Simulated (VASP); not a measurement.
# CaGa2 (P6/mmm) in VASP: single point with PBEsol

Aim: the single point of CaGa2 with PBEsol.

Everything below comes from runs of VASP 6.6.1. Logs are shortened: lines on timing, memory, paths and dates and some standing lists are left out, and cuts for length are marked.

**1. The cell of the first run**

It takes space group P6/mmm (No. 191, hexagonal). Conventional cell: a = 4.239 Å, b = 4.239 Å, c = 4.416 Å, α = 90.00°, β = 90.00°, γ = 120.00°. Ca (site symmetry 6/mmm) has 12 Ga at 3.30 Å and 8 Ca at 4.24 to 4.42 Å within 4.5 Å. Within 3.3 Å of Ga (site symmetry -6m2) lie 3 Ga at 2.45 Å and 6 Ca at 3.30 Å.

**2. Single point, PBEsol**

The input, INCAR:

```
ALGO     = Normal         # electronic algorithm
EDIFF    = 1E-6           # SCF threshold, eV
ENCUT    = 520            # plane-wave cutoff, eV
GGA      = PS             # functional
ISIF     = 2              # what is computed and relaxed
ISMEAR   = -1             # smearing method
LASPH    = True           # aspherical terms in the spheres
LCHARG   = True           # write CHGCAR
LELF     = True           # ELF
LREAL    = False          # projectors in reciprocal space
LVHAR    = True         
LWAVE    = False          # write WAVECAR
NBANDS   = 25             # bands
NELM     = 60             # most SCF steps
PREC     = Accurate       # precision mode
SIGMA    = 0.1            # smearing width, eV
```

The input, KPOINTS:

```
k-points
0
Gamma
  6 6 5
```

The input, POSCAR:

```
CaGa2
1.0
    4.2388580000      0.0000000000      0.0000000000
   -2.1194290000      3.6709590000      0.0000000000
    0.0000000000      0.0000000000      4.4164090000
Ca Ga
1 2
Direct
    0.0000000000      0.0000000000      0.0000000000
    0.3333330000      0.6666670000      0.5000000000
    0.6666670000      0.3333330000      0.5000000000
```

Potentials or basis: VASP PAW PBE potentials, release 64 (Ca_sv, Ga_d).

Launch:

```bash
cat potpaw_PBE.64/Ca_sv/POTCAR potpaw_PBE.64/Ga_d/POTCAR > POTCAR
mpirun -np 1 vasp_std > vasp.out
```

OUTCAR:

```text
EDIFF = 1E-6
   ENCUT = 520
   GGA = PS
   ISIF = 2
   ISMEAR = -1
   LASPH = True
   LREAL = False
   NELM = 60
   PREC = Accurate

 ion  position               nearest neighbor table
   1  0.000  0.000  0.000-
   2  0.333  0.667  0.500-   3 2.45   3 2.45   3 2.45
   3  0.667  0.333  0.500-   2 2.45   2 2.45   2 2.45

  LATTYP: Found a hexagonal cell.
 ALAT       =     4.2388580000
 C/A-ratio  =     1.0418865175

  Lattice vectors:

 A1 = (   4.2388580000,   0.0000000000,   0.0000000000)
 A2 = (  -2.1194290000,   3.6709590000,   0.0000000000)
 A3 = (   0.0000000000,   0.0000000000,   4.4164090000)

Analysis of symmetry for initial positions (statically):
=====================================================================
 Subroutine PRICEL returns:
 Original cell was already a primitive cell.

 Routine SETGRP: Setting up the symmetry group for a
 hexagonal supercell.

 Subroutine GETGRP returns: Found 24 space group operations
 (whereof 24 operations were pure point group operations)
 out of a pool of 24 trial point group operations.

The static configuration has the point symmetry D_6h.

Analysis of symmetry for dynamics (positions and initial velocities):
=====================================================================
 Subroutine PRICEL returns:
 Original cell was already a primitive cell.

 Routine SETGRP: Setting up the symmetry group for a
 hexagonal supercell.

 Subroutine GETGRP returns: Found 24 space group operations
 (whereof 24 operations were pure point group operations)
 out of a pool of 24 trial point group operations.

The dynamic configuration has the point symmetry D_6h.

 Subroutine INISYM returns: Found 24 space group operations
 (whereof 24 operations are pure point group operations),
 and found     1 'primitive' translations

----------------------------------------------------------------------------------------

                                     Primitive cell

  volume of cell :      68.7223

  direct lattice vectors                    reciprocal lattice vectors
     4.238858000  0.000000000  0.000000000     0.235912597  0.136204191  0.000000000
    -2.119429000  3.670959000  0.000000000     0.000000000  0.272408382  0.000000000
     0.000000000  0.000000000  4.416409000     0.000000000  0.000000000  0.226428304

  length of vectors
     4.238858000  4.238858250  4.416409000     0.272408398  0.272408382  0.226428304

  position of ions in fractional coordinates (direct lattice)
     0.000000000  0.000000000  0.000000000
     0.333333000  0.666667000  0.500000000
     0.666667000  0.333333000  0.500000000

  ion indices of the primitive-cell ions
   primitive index   ion index
                 1           1
                 2           2
                 3           3

----------------------------------------------------------------------------------------

 KPOINTS: k-points

Automatic generation of k-mesh.
 Grid dimensions read from file:
 generate k-points for:    6    6    5

 Generating k-lattice:

  Cartesian coordinates                     Fractional coordinates (reciprocal lattice)
     0.039318766  0.022700698  0.000000000     0.166666667  0.000000000  0.000000000
     0.000000000  0.045401397  0.000000000     0.000000000  0.166666667  0.000000000
     0.000000000  0.000000000  0.045285661     0.000000000  0.000000000  0.200000000

  Length of vectors
     0.045401400  0.045401397  0.045285661

  Shift w.r.t. Gamma in fractional coordinates (k-lattice)
     0.000000000  0.000000000  0.000000000

 Subroutine IBZKPT returns following result:
 ===========================================

 Found     21 irreducible k-points:

 Following reciprocal coordinates:
            Coordinates               Weight
  0.000000  0.000000  0.000000      1.000000
  0.166667  0.000000  0.000000      6.000000
  0.333333  0.000000  0.000000      6.000000
  0.500000  0.000000  0.000000      3.000000
  0.166667  0.166667  0.000000      6.000000
  0.333333  0.166667  0.000000     12.000000
[... 13 lines left out ...]
  0.333333  0.166667  0.400000     24.000000
  0.333333  0.333333  0.400000      4.000000
   k-points           NKPTS =     21   k-points in BZ     NKDIM =     21   number of bands    NBANDS=     25
   number of dos      NEDOS =    301   number of ions     NIONS =      3
   total plane-waves  NPLWV =  36864
   dimension x,y,z NGX =    32 NGY =   32 NGZ =   36
   dimension x,y,z NGXF=    64 NGYF=   64 NGZF=   72
   ions per type =               1   2
   NGX,Y,Z   is equivalent  to a cutoff of  12.55, 12.55, 13.55 a.u.
   NGXF,Y,Z  is equivalent  to a cutoff of  25.10, 25.10, 27.10 a.u.
 SYSTEM =  unknown system
   PREC   = accura    normal or accurate (medium, high low for compatibility)
   ISTART =      0    job   : 0-new  1-cont  2-samecut
   ICHARG =      2    charge: 1-file 2-atom 10-const
   ISPIN  =      1    spin polarized calculation?
   LNONCOLLINEAR =      F non collinear calculations
   LSORBIT =      F    spin-orbit coupling
   LASPH  =      T    aspherical Exc in radial PAW
   ENCUT  =  520.0 eV  38.22 Ry    6.18 a.u.   7.88  7.88  8.21*2*pi/ulx,y,z
   NELM   =     60;   NELMIN=  2; NELMDL= -5     # of ELM steps
   EDIFF  = 0.1E-05   stopping-criterion for ELM
   LREAL  =      F    real-space projection
   EDIFFG = 0.1E-04   stopping-criterion for IOM
   NSW    =      0    number of steps for IOM
   IBRION =     -1    ionic relax: 0-MD 1-quasi-New 2-CG
   NFREE  =      0    steps in history (QN), initial steepest desc. (CG)
   ISIF   =      2    stress and relaxation
   ISYM   =      2    0-nonsym 1-usesym 2-fastsym
   POTIM  = 0.5000    time-step for ionic-motion
   TEBEG  =    0.0;   TEEND  =   0.0 temperature during run
   PSTRESS=    0.0 pullay stress
   NELECT =      36.0000    total number of electrons
   NUPDOWN=      -1.0000    fix difference up-down
   EMIN   =  10.00;   EMAX   =-10.00  energy-range for DOS
   EFERMI =   0.00;   METHOD = LEGACY
   ISMEAR =    -1;   SIGMA  =   0.10  broadening in eV -4-tet -1-fermi 0-gaus
   EFERMI_NEDOS =   21; number of points for ismear=-14 and -15
   IALGO  =     38    algorithm
   IMIX   =      4    mixing-type and parameters
     AMIX     =   0.40;   BMIX     =  1.00
     AMIX_MAG =   1.60;   BMIX_MAG =  1.00
  volume/ion in A,a.u.               =      22.91       154.59
  Fermi-wavevector in a.u.,A,eV,Ry     =   1.319704  2.493878 23.696150  1.741618
  Thomas-Fermi vector in A             =   2.449583
   LORBIT       =      0    0 simple, 1 ext, 2 COOP (PROOUT), +10 PAW based schemes
   GGA     = PS    functional components
   LHFCALC =     F    Hartree Fock is set to
   AEXX    =    0.0000 exact exchange contribution
   IVDW    =     0    specifies the selected vdW correction
   LEPSILON=     F    determine dielectric tensor
   LRPA    =     F    only Hartree local field effects (RPA)
 non-spin polarized calculation
  energy-cutoff  :      520.00
  volume of cell :       68.72
 maximum number of plane-waves:      1887
 NGX is ok and might be reduce to    32
   NGX = 15   NGY = 15   NGZ = 17

 number of electron      35.9999999 magnetization

 Free energy of the ion-electron system (eV)
  ---------------------------------------------------
  ext. energy  EPLUGINS =         0.00000000
  ---------------------------------------------------
  free energy    TOTEN  =       -10.35551605 eV

  energy without entropy =      -10.30480317  energy(sigma->0) =      -10.33015961

 E-fermi :   3.9468     XC(G=0): -10.0071

 val. band max:        3.8668561165   @ k =   0.1667   0.0000   0.4000
 cond. band min:       3.9476493397   @ k =   0.5000   0.0000   0.0000
 fundamental gap:      0.0807932232
 Fermi energy:         3.9468478679

 k-point     1 :       0.0000    0.0000    0.0000
  band No.  band energies     occupation
      1     -36.9461      2.00000
      2     -18.0550      2.00000
      3     -18.0111      2.00000
      4     -18.0111      2.00000
      5     -10.7753      2.00000
      6     -10.6631      2.00000
[... 17 lines left out ...]
     24       7.9518      0.00000
     25       8.5977      0.00000

 k-point     2 :       0.1667    0.0000    0.0000
  band No.  band energies     occupation
      1     -36.9453      2.00000
      2     -18.0532      2.00000
      3     -18.0253      2.00000
      4     -18.0143      2.00000
      5     -10.7800      2.00000
      6     -10.7276      2.00000
[... 17 lines left out ...]
     24       7.8635      0.00000
     25       8.5420      0.00000

 k-point     3 :       0.3333    0.0000    0.0000
  band No.  band energies     occupation
      1     -36.9436      2.00000
      2     -18.0535      2.00000
      3     -18.0497      2.00000
      4     -18.0208      2.00000
      5     -10.8343      2.00000
      6     -10.8032      2.00000
[... 17 lines left out ...]
     24       8.0030      0.00000
     25       9.6621      0.00000

 k-point     4 :       0.5000    0.0000    0.0000
  band No.  band energies     occupation
      1     -36.9428      2.00000
      2     -18.0675      2.00000
      3     -18.0479      2.00000
      4     -18.0240      2.00000
      5     -10.8647      2.00000
      6     -10.8313      2.00000
[... 17 lines left out ...]
     24       8.2415      0.00000
     25       8.4390      0.00000
[... 393 lines left out ...]
 k-point    19 :       0.1667    0.1667    0.4000
  band No.  band energies     occupation
      1     -36.9431      2.00000
      2     -18.0772      2.00000
      3     -18.0398      2.00000
      4     -18.0198      2.00000
      5     -10.8377      2.00000
      6     -10.7513      2.00000
[... 17 lines left out ...]
     24       9.0444      0.00000
     25       9.8587      0.00000

 k-point    20 :       0.3333    0.1667    0.4000
  band No.  band energies     occupation
      1     -36.9419      2.00000
      2     -18.0723      2.00000
      3     -18.0554      2.00000
      4     -18.0291      2.00000
      5     -10.8985      2.00000
      6     -10.7771      2.00000
[... 17 lines left out ...]
     24       8.8348      0.00000
     25       9.1129      0.00000

 k-point    21 :       0.3333    0.3333    0.4000
  band No.  band energies     occupation
      1     -36.9415      2.00000
      2     -18.0707      2.00000
      3     -18.0464      2.00000
      4     -18.0464      2.00000
      5     -10.9298      2.00000
      6     -10.7399      2.00000
[... 17 lines left out ...]
     24       8.7832      0.00000
     25       8.7832      0.00000

------------------------ aborting loop because EDIFF is reached ----------------------------------------

  FORCE on cell =-STRESS in cart. coord.  units (eV):
  Direction    XX          YY          ZZ          XY          YZ          ZX
  --------------------------------------------------------------------------------------
  -------------------------------------------------------------------------------------
  Total       -0.2307666     -0.2307666     -0.8697680      0.0000000      0.0000000     -0.0000000
  in kB       -5.3800438     -5.3800447    -20.2775887      0.0000000      0.0000000     -0.0000000
  external PRESSURE =     -10.3458924 kB  Pullay stress =       0.0000000 kB

 VOLUME and BASIS-vectors are now :
 -----------------------------------------------------------------------------
  energy-cutoff  :      520.00
  volume of cell :       68.72
      direct lattice vectors                 reciprocal lattice vectors
     4.238858000  0.000000000  0.000000000     0.235912597  0.136204191  0.000000000
    -2.119429000  3.670959000  0.000000000     0.000000000  0.272408382  0.000000000
     0.000000000  0.000000000  4.416409000     0.000000000  0.000000000  0.226428304

 POSITION                                       TOTAL-FORCE (eV/Angst)
 -----------------------------------------------------------------------------------
      0.00000      0.00000      0.00000        -0.000000     -0.000000      0.000000
     -0.00000      2.44731      2.20820        -0.000000     -0.000000      0.000000
      2.11943      1.22365      2.20820         0.000000      0.000000      0.000000
 -----------------------------------------------------------------------------------
    total drift:                                0.000000     -0.000000      0.000000

  FREE ENERGIE OF THE ION-ELECTRON SYSTEM (eV)
  ---------------------------------------------------
  free  energy   TOTEN  =       -10.3555160524 eV

  energy  without entropy=      -10.3048031723  energy(sigma->0) =      -10.33015961
```

Run time: 22 s. Hardware: 1 thread of Intel Xeon Platinum 8375C at 2.90GHz (Ice Lake), shared host; peak memory 0.2 GiB.

What came out:

* Free energy: -10.3555 eV
* Pressure: -1.0 GPa
* Band gap on the k mesh: zero (bands 18 and 19 overlap by 1.63 eV)

Caveat: the PAW data sets were made with another functional, which shifts forces and pressure a little.
